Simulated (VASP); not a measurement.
# ZrO2 (Fm-3m) under a change of volume

How do the elastic response and the band edges of ZrO2 follow a change of volume?

Program: VASP 6.6.1. Level of theory: LDA; plane waves and PAW (Zr_sv, O), in the first sound run; inputs show where later runs differ. Results are calculated unless marked as measured.

This is a report of a sequence of runs, with most program output left out.

The database entry behind the starting cell differs from later determinations by our own check (about 0.5 % short), so it need not match the best structure at ambient conditions.

## (1) The structure

Symmetry: Fm-3m, No. 225, cubic system. Conventional cell: a = 5.070 Å, b = 5.070 Å, c = 5.070 Å, α = 90.00°, β = 90.00°, γ = 90.00°. Zr has 8 O at 2.20 Å nearest. Nearest to O lie 4 Zr at 2.20 Å. Farther neighbours and most contacts between anions are not listed.

Structure file:

```cif
data_structure
_symmetry_space_group_name_H-M 'P 1'
_symmetry_Int_Tables_number 1
_cell_length_a 3.5850
_cell_length_b 3.5850
_cell_length_c 3.5850
_cell_angle_alpha 60.000
_cell_angle_beta 60.000
_cell_angle_gamma 60.000
_cell_volume 32.58
loop_
_atom_site_label
_atom_site_type_symbol
_atom_site_fract_x
_atom_site_fract_y
_atom_site_fract_z
_atom_site_occupancy
Zr1 Zr 0.00000 0.00000 0.00000 1
O2 O 0.25000 0.25000 0.25000 1
O3 O 0.75000 0.75000 0.75000 1
```

## (2) Relax the crystal, LDA

The series starts from the cell that this level prefers, so that zero strain is near zero stress.

This step took 2 runs in a row; the last is shown.

Level: LDA; plane waves and PAW (Zr_sv, O).

Input file INCAR:

```
SYSTEM = ZrO2
PREC = Accurate
ENCUT = 600
EDIFF = 1E-07
NELM = 120
ISMEAR = 0
SIGMA = 0.02
LREAL = .FALSE.
ALGO = Normal
GGA = CA
NBANDS = 18
LASPH = .TRUE.
LORBIT = 11
LWAVE = .FALSE.
LCHARG = .FALSE.
KPAR = 16
IBRION = 2
NSW = 40
ISIF = 3
EDIFFG = -0.005
POTIM = 0.4
```

Input file POSCAR:

```
ZrO2
1.0
    0.0000000000      2.5149745101      2.5149745101
    2.5149745101      0.0000000000      2.5149745101
    2.5149745101      2.5149745101      0.0000000000
Zr O
1 2
Direct
    0.0000000000      0.0000000000      0.0000000000
    0.2500000000      0.2500000000      0.2500000000
    0.7500000000      0.7500000000      0.7500000000
```

Input file KPOINTS:

```
Automatic mesh
0
Gamma
10 10 10
0 0 0
```

Potentials, in the order of the species: Zr_sv and O (LDA family, release 64).

On the command line:

```console
$ mpirun -np 16 vasp_std
```

The job ended after 3.8 s (16 MPI ranks of AMD EPYC 9R45, shared host; peak memory 2.4 GiB).

Numbers from this step:

* energy(sigma→0) of the program: -31.3726 eV
* stress, compression positive: xx, yy, zz -0.01, -0.01, -0.01 GPa
* volume: 31.815 Å³
* ionic steps: 1

## (3) Relax at fixed volume, LDA

One member in full: the volume is scaled by 1.04, and shape and atoms relax at that volume.

Level: LDA; plane waves and PAW (Zr_sv, O).

Changes to INCAR since step 2:

```diff
@@ -15,7 +15,7 @@
 LCHARG = .FALSE.
-KPAR = 16
+KPAR = 4
 IBRION = 2
 NSW = 40
-ISIF = 3
-EDIFFG = -0.005
+ISIF = 4
+EDIFFG = -0.004
 POTIM = 0.4
```

Input file POSCAR:

```
ZrO2
1.0
    0.0000000000      2.5480700753      2.5480700753
    2.5480700753      0.0000000000      2.5480700753
    2.5480700753      2.5480700753      0.0000000000
Zr O
1 2
Direct
    0.0000000000      0.0000000000      0.0000000000
    0.2500000000      0.2500000000      0.2500000000
    0.7500000000      0.7500000000      0.7500000000
```

KPOINTS is that of step 2.

On the command line:

```console
$ mpirun -np 4 vasp_std
```

It took 9.2 s on 4 MPI ranks; peak memory 0.55 GiB; 23 s of CPU time.

This run gave:

```
energy(sigma→0) of the program : -31.3364 eV
stress, compression positive   : xx, yy, zz -9.81, -9.81, -9.81 GPa
ionic steps                    : 1
```

## (4) Dielectric response, LDA

Linear response gives the dielectric tensors, Born charges and zone-centre modes.

Level: LDA; plane waves and PAW (Zr_sv, O).

Input file INCAR:

```
SYSTEM = ZrO2
PREC = Accurate
ENCUT = 600
EDIFF = 1E-08
NELM = 120
ISMEAR = 0
SIGMA = 0.02
LREAL = .FALSE.
ALGO = Normal
GGA = CA
NBANDS = 18
LASPH = .TRUE.
LWAVE = .FALSE.
LCHARG = .FALSE.
KPAR = 4
LEPSILON = .TRUE.
IBRION = 8
NSW = 1
```

POSCAR is that of step 3.

Input file KPOINTS:

```
Automatic mesh
0
Gamma
8 8 8
0 0 0
```

On the command line:

```console
$ mpirun -np 4 vasp_std
```

Run time: 2.9 min. Hardware: 4 MPI ranks; peak memory 1.2 GiB.

This run gave:

- ε∞, diagonal: 5.86, 5.86, 5.86

## (5) Gap at another level, r2SCAN

The gap is read on the mesh at a level that opens it further.

Level: r2SCAN; plane waves and PAW (Zr_sv, O).

Input file INCAR:

```
SYSTEM = ZrO2
PREC = Accurate
ENCUT = 600
EDIFF = 1E-06
NELM = 100
ISMEAR = 0
SIGMA = 0.02
LREAL = .FALSE.
ALGO = Normal
METAGGA = R2SCAN
LASPH = .TRUE.
NBANDS = 16
LWAVE = .FALSE.
LCHARG = .FALSE.
KPAR = 4
```

POSCAR is that of step 4.

KPOINTS is that of step 4.

On the command line:

```console
$ mpirun -np 4 vasp_std
```

It took 23 s on 4 MPI ranks; peak memory 0.6 GiB; 72 s of CPU time.

Read from the output:

| Quantity | Value |
| --- | --- |
| energy(sigma→0) of the program | -288.6989 eV |
| stress, compression positive | xx, yy, zz -1.27, -1.27, -1.27 GPa |

The run ends at a pressure of -1.27 GPa.

## (6) Gap at another level, TB-mBJ

Level: TB-mBJ; plane waves and PAW (Zr_sv, O).

Changes to INCAR since step 5:

```diff
@@ -4,3 +4,3 @@
 EDIFF = 1E-06
-NELM = 100
+NELM = 150
 ISMEAR = 0
@@ -9,3 +9,3 @@
 ALGO = Normal
-METAGGA = R2SCAN
+METAGGA = MBJ
 LASPH = .TRUE.
```

POSCAR is that of step 5.

KPOINTS is that of step 5.

On the command line:

```console
$ mpirun -np 4 vasp_std
```

Wall time 33 s (4 MPI ranks); peak memory 0.61 GiB; 1.8 min of CPU time.

## (7) Gap at another level, HSE06

Level: HSE06; plane waves and PAW (Zr_sv, O).

Input file INCAR:

```
SYSTEM = ZrO2
PREC = Accurate
ENCUT = 600
EDIFF = 1E-05
NELM = 100
ISMEAR = 0
SIGMA = 0.02
LREAL = .FALSE.
ALGO = Normal
LHFCALC = .TRUE.
AEXX = 0.25
GGA = PE
HFSCREEN = 0.2
LASPH = .TRUE.
NBANDS = 16
PRECFOCK = Fast
LWAVE = .FALSE.
LCHARG = .FALSE.
KPAR = 4
```

POSCAR is that of step 6.

Input file KPOINTS:

```
Automatic mesh
0
Gamma
5 5 5
0 0 0
```

On the command line:

```console
$ mpirun -np 4 vasp_std
```

It took 88 s on 4 MPI ranks; peak memory 0.95 GiB; 4.7 min of CPU time.

Read from the output:

```
energy(sigma→0) of the program : -34.6346 eV
```

## (8) The whole series

Notes on database entries: that of Fm-3m ZrO2 differs from later determinations by our own check (about 0.5 % short).

Hybrid runs start from orbitals of a short LDA run, not shown.

Runs beyond LDA use the data sets made with LDA; this shifts their levels slightly, and their total energies have another zero (at TB-mBJ, which has no energy functional, they mean nothing).

The other members went through these steps as far as the tables show, with the same cutoff and, step by step, the same mesh; 38 runs are not shown. The session took 2.7 core hours (wall time by ranks) on a shared machine.

The dielectric columns come from linear-response runs at LDA on a mesh of 8×8×8, run where the gap exceeds a picked 1.2 eV.

```
volume over the relaxed volume  volume (Å³/atom)  pressure (GPa)  energy above the unstrained row (meV/atom)  gap on the mesh, LDA (eV)  ε∞ (mean)  static ε (mean)  largest Born charge, mean of the diagonal (e)  lowest optical mode (cm⁻¹)  highest mode without LO–TO splitting (cm⁻¹)
                         0.940             9.969          19.070                                      38.017                      3.481      5.772           26.430                                          5.764                     334.353                                      638.281
                         0.960            10.181          12.029                                      16.773                      3.429      5.784           28.916                                          5.755                     312.016                                      618.807
                         0.980            10.393           5.691                                       4.388                      3.376      5.799           32.119                                          5.748                     289.120                                      599.449
                             1            10.605          -0.008                                       0.000                      3.324      5.817           36.066                                          5.742                     266.577                                      581.138
                         1.020            10.817          -5.153                                       2.802                      3.273      5.837           41.143                                          5.736                     244.204                                      563.985
                         1.040            11.029          -9.806                                      12.074                      3.222      5.861           47.935                                          5.732                     221.377                                      547.277
                         1.060            11.241         -13.984                                      27.187                      3.171      5.888           57.539                                          5.729                     197.625                                      530.877
```

A cubic of the pressure in ln(V/V₀) through all rows has the slope −B at V₀: B = 271 GPa, and its curvature gives B′ = 4.2.

Gaps at r2SCAN, read on its mesh alone:

```
volume over the relaxed volume  gap (eV)
                         0.940     4.162
                         0.960     4.101
                         0.980     4.040
                             1     3.980
                         1.020     3.920
                         1.040     3.860
                         1.060     3.801
```

Gaps at TB-mBJ, read on its mesh alone:

```
volume over the relaxed volume  gap (eV)
                         0.940     4.771
                         0.960     4.713
                         0.980     4.652
                             1     4.591
                         1.020     4.531
                         1.040     4.469
                         1.060     4.408
```

Gaps at HSE06, read on its mesh alone, with one row partly withheld:

```
volume over the relaxed volume  gap (eV)
                         0.940     5.529
                         0.960     5.459
                         0.980     5.390
                             1     5.322
                         1.020         ?
                         1.040     5.186
                         1.060     5.118
```

## (9) Fit and prediction

The quantity to fit is the gap at HSE06: 5.529, 5.459, 5.390, 5.322, 5.186, 5.118 eV in the rows shown.

Fitting a parabola to the 6 known rows (u: logarithm of the volume ratio) gives E = − 1.279 u² − 3.422 u + 5.322 in eV; the residuals are 8.1e-5 eV r.m.s.

At u = 0.01980 this predicts 5.2535 eV.

## (10) Checking the prediction

The calculation gives 5.2536 eV, so the prediction is 0.0001 eV too low.

## (11) Outcome

| Item | Value |
| --- | --- |
| bulk modulus | 271 GPa |
| gap of the unstrained cell, r2SCAN | 3.98 eV |
| gap of the unstrained cell, TB-mBJ | 4.59 eV |
| gap of the unstrained cell, HSE06 | 5.32 eV, about 0.2 eV too wide by its mesh |
| dE/d ln V of the gap, HSE06 | -3.42 eV |
| error of the predicted row | -0.1 meV |

The slope of the energy gives 0.51 GPa at the relaxed volume where the pressure column has -0.01 GPa, a mark of the finite basis. The electronic dielectric constant goes from 5.77 at 0.94 to 5.89 at 1.06 of the relaxed volume; d ln / d ln V = 0.17. The static dielectric constant goes from 26.4 at 0.94 to 57.5 at 1.06 of the relaxed volume; d ln / d ln V = 6.39. The highest mode without LO–TO splitting (cm⁻¹) goes from 638 at 0.94 to 531 at 1.06 of the relaxed volume; d ln / d ln V = -1.53; the highest mode need not be the same one at all volumes. The HSE06 mesh misses a band edge: at LDA it gives a gap 0.20 eV over that of the finer mesh, so the HSE06 gaps are likely too wide by about as much. The small cell hides instabilities at the zone boundary, such as that of this cubic phase. r2SCAN opens gaps somewhat over GGA but leaves them below measured values as a rule. TB-mBJ is a potential fitted for gaps; it has no energy functional, so its total energies and forces mean nothing, and its bands tend to come out too narrow. HSE06 ran on a coarser mesh than the semilocal levels. Temperature, zero-point motion and excitons are left out.

[Lines on the potential files, build, host, timing and source positions are cut from VASP's logs without a mark.]

[Logs are printed without paths, hosts, clocks, repeated set-up lines and the standing remarks that a program may print on its own settings, such as how far it seeks lower states.]

[Hosts, paths, dates, database ids (printed as entryN), source tags and the programs' standing remarks are cut or masked in the printed files.]

[In band tables of VASP the shares of atoms and orbitals are scaled to a sum of 1 inside the atoms' spheres.]
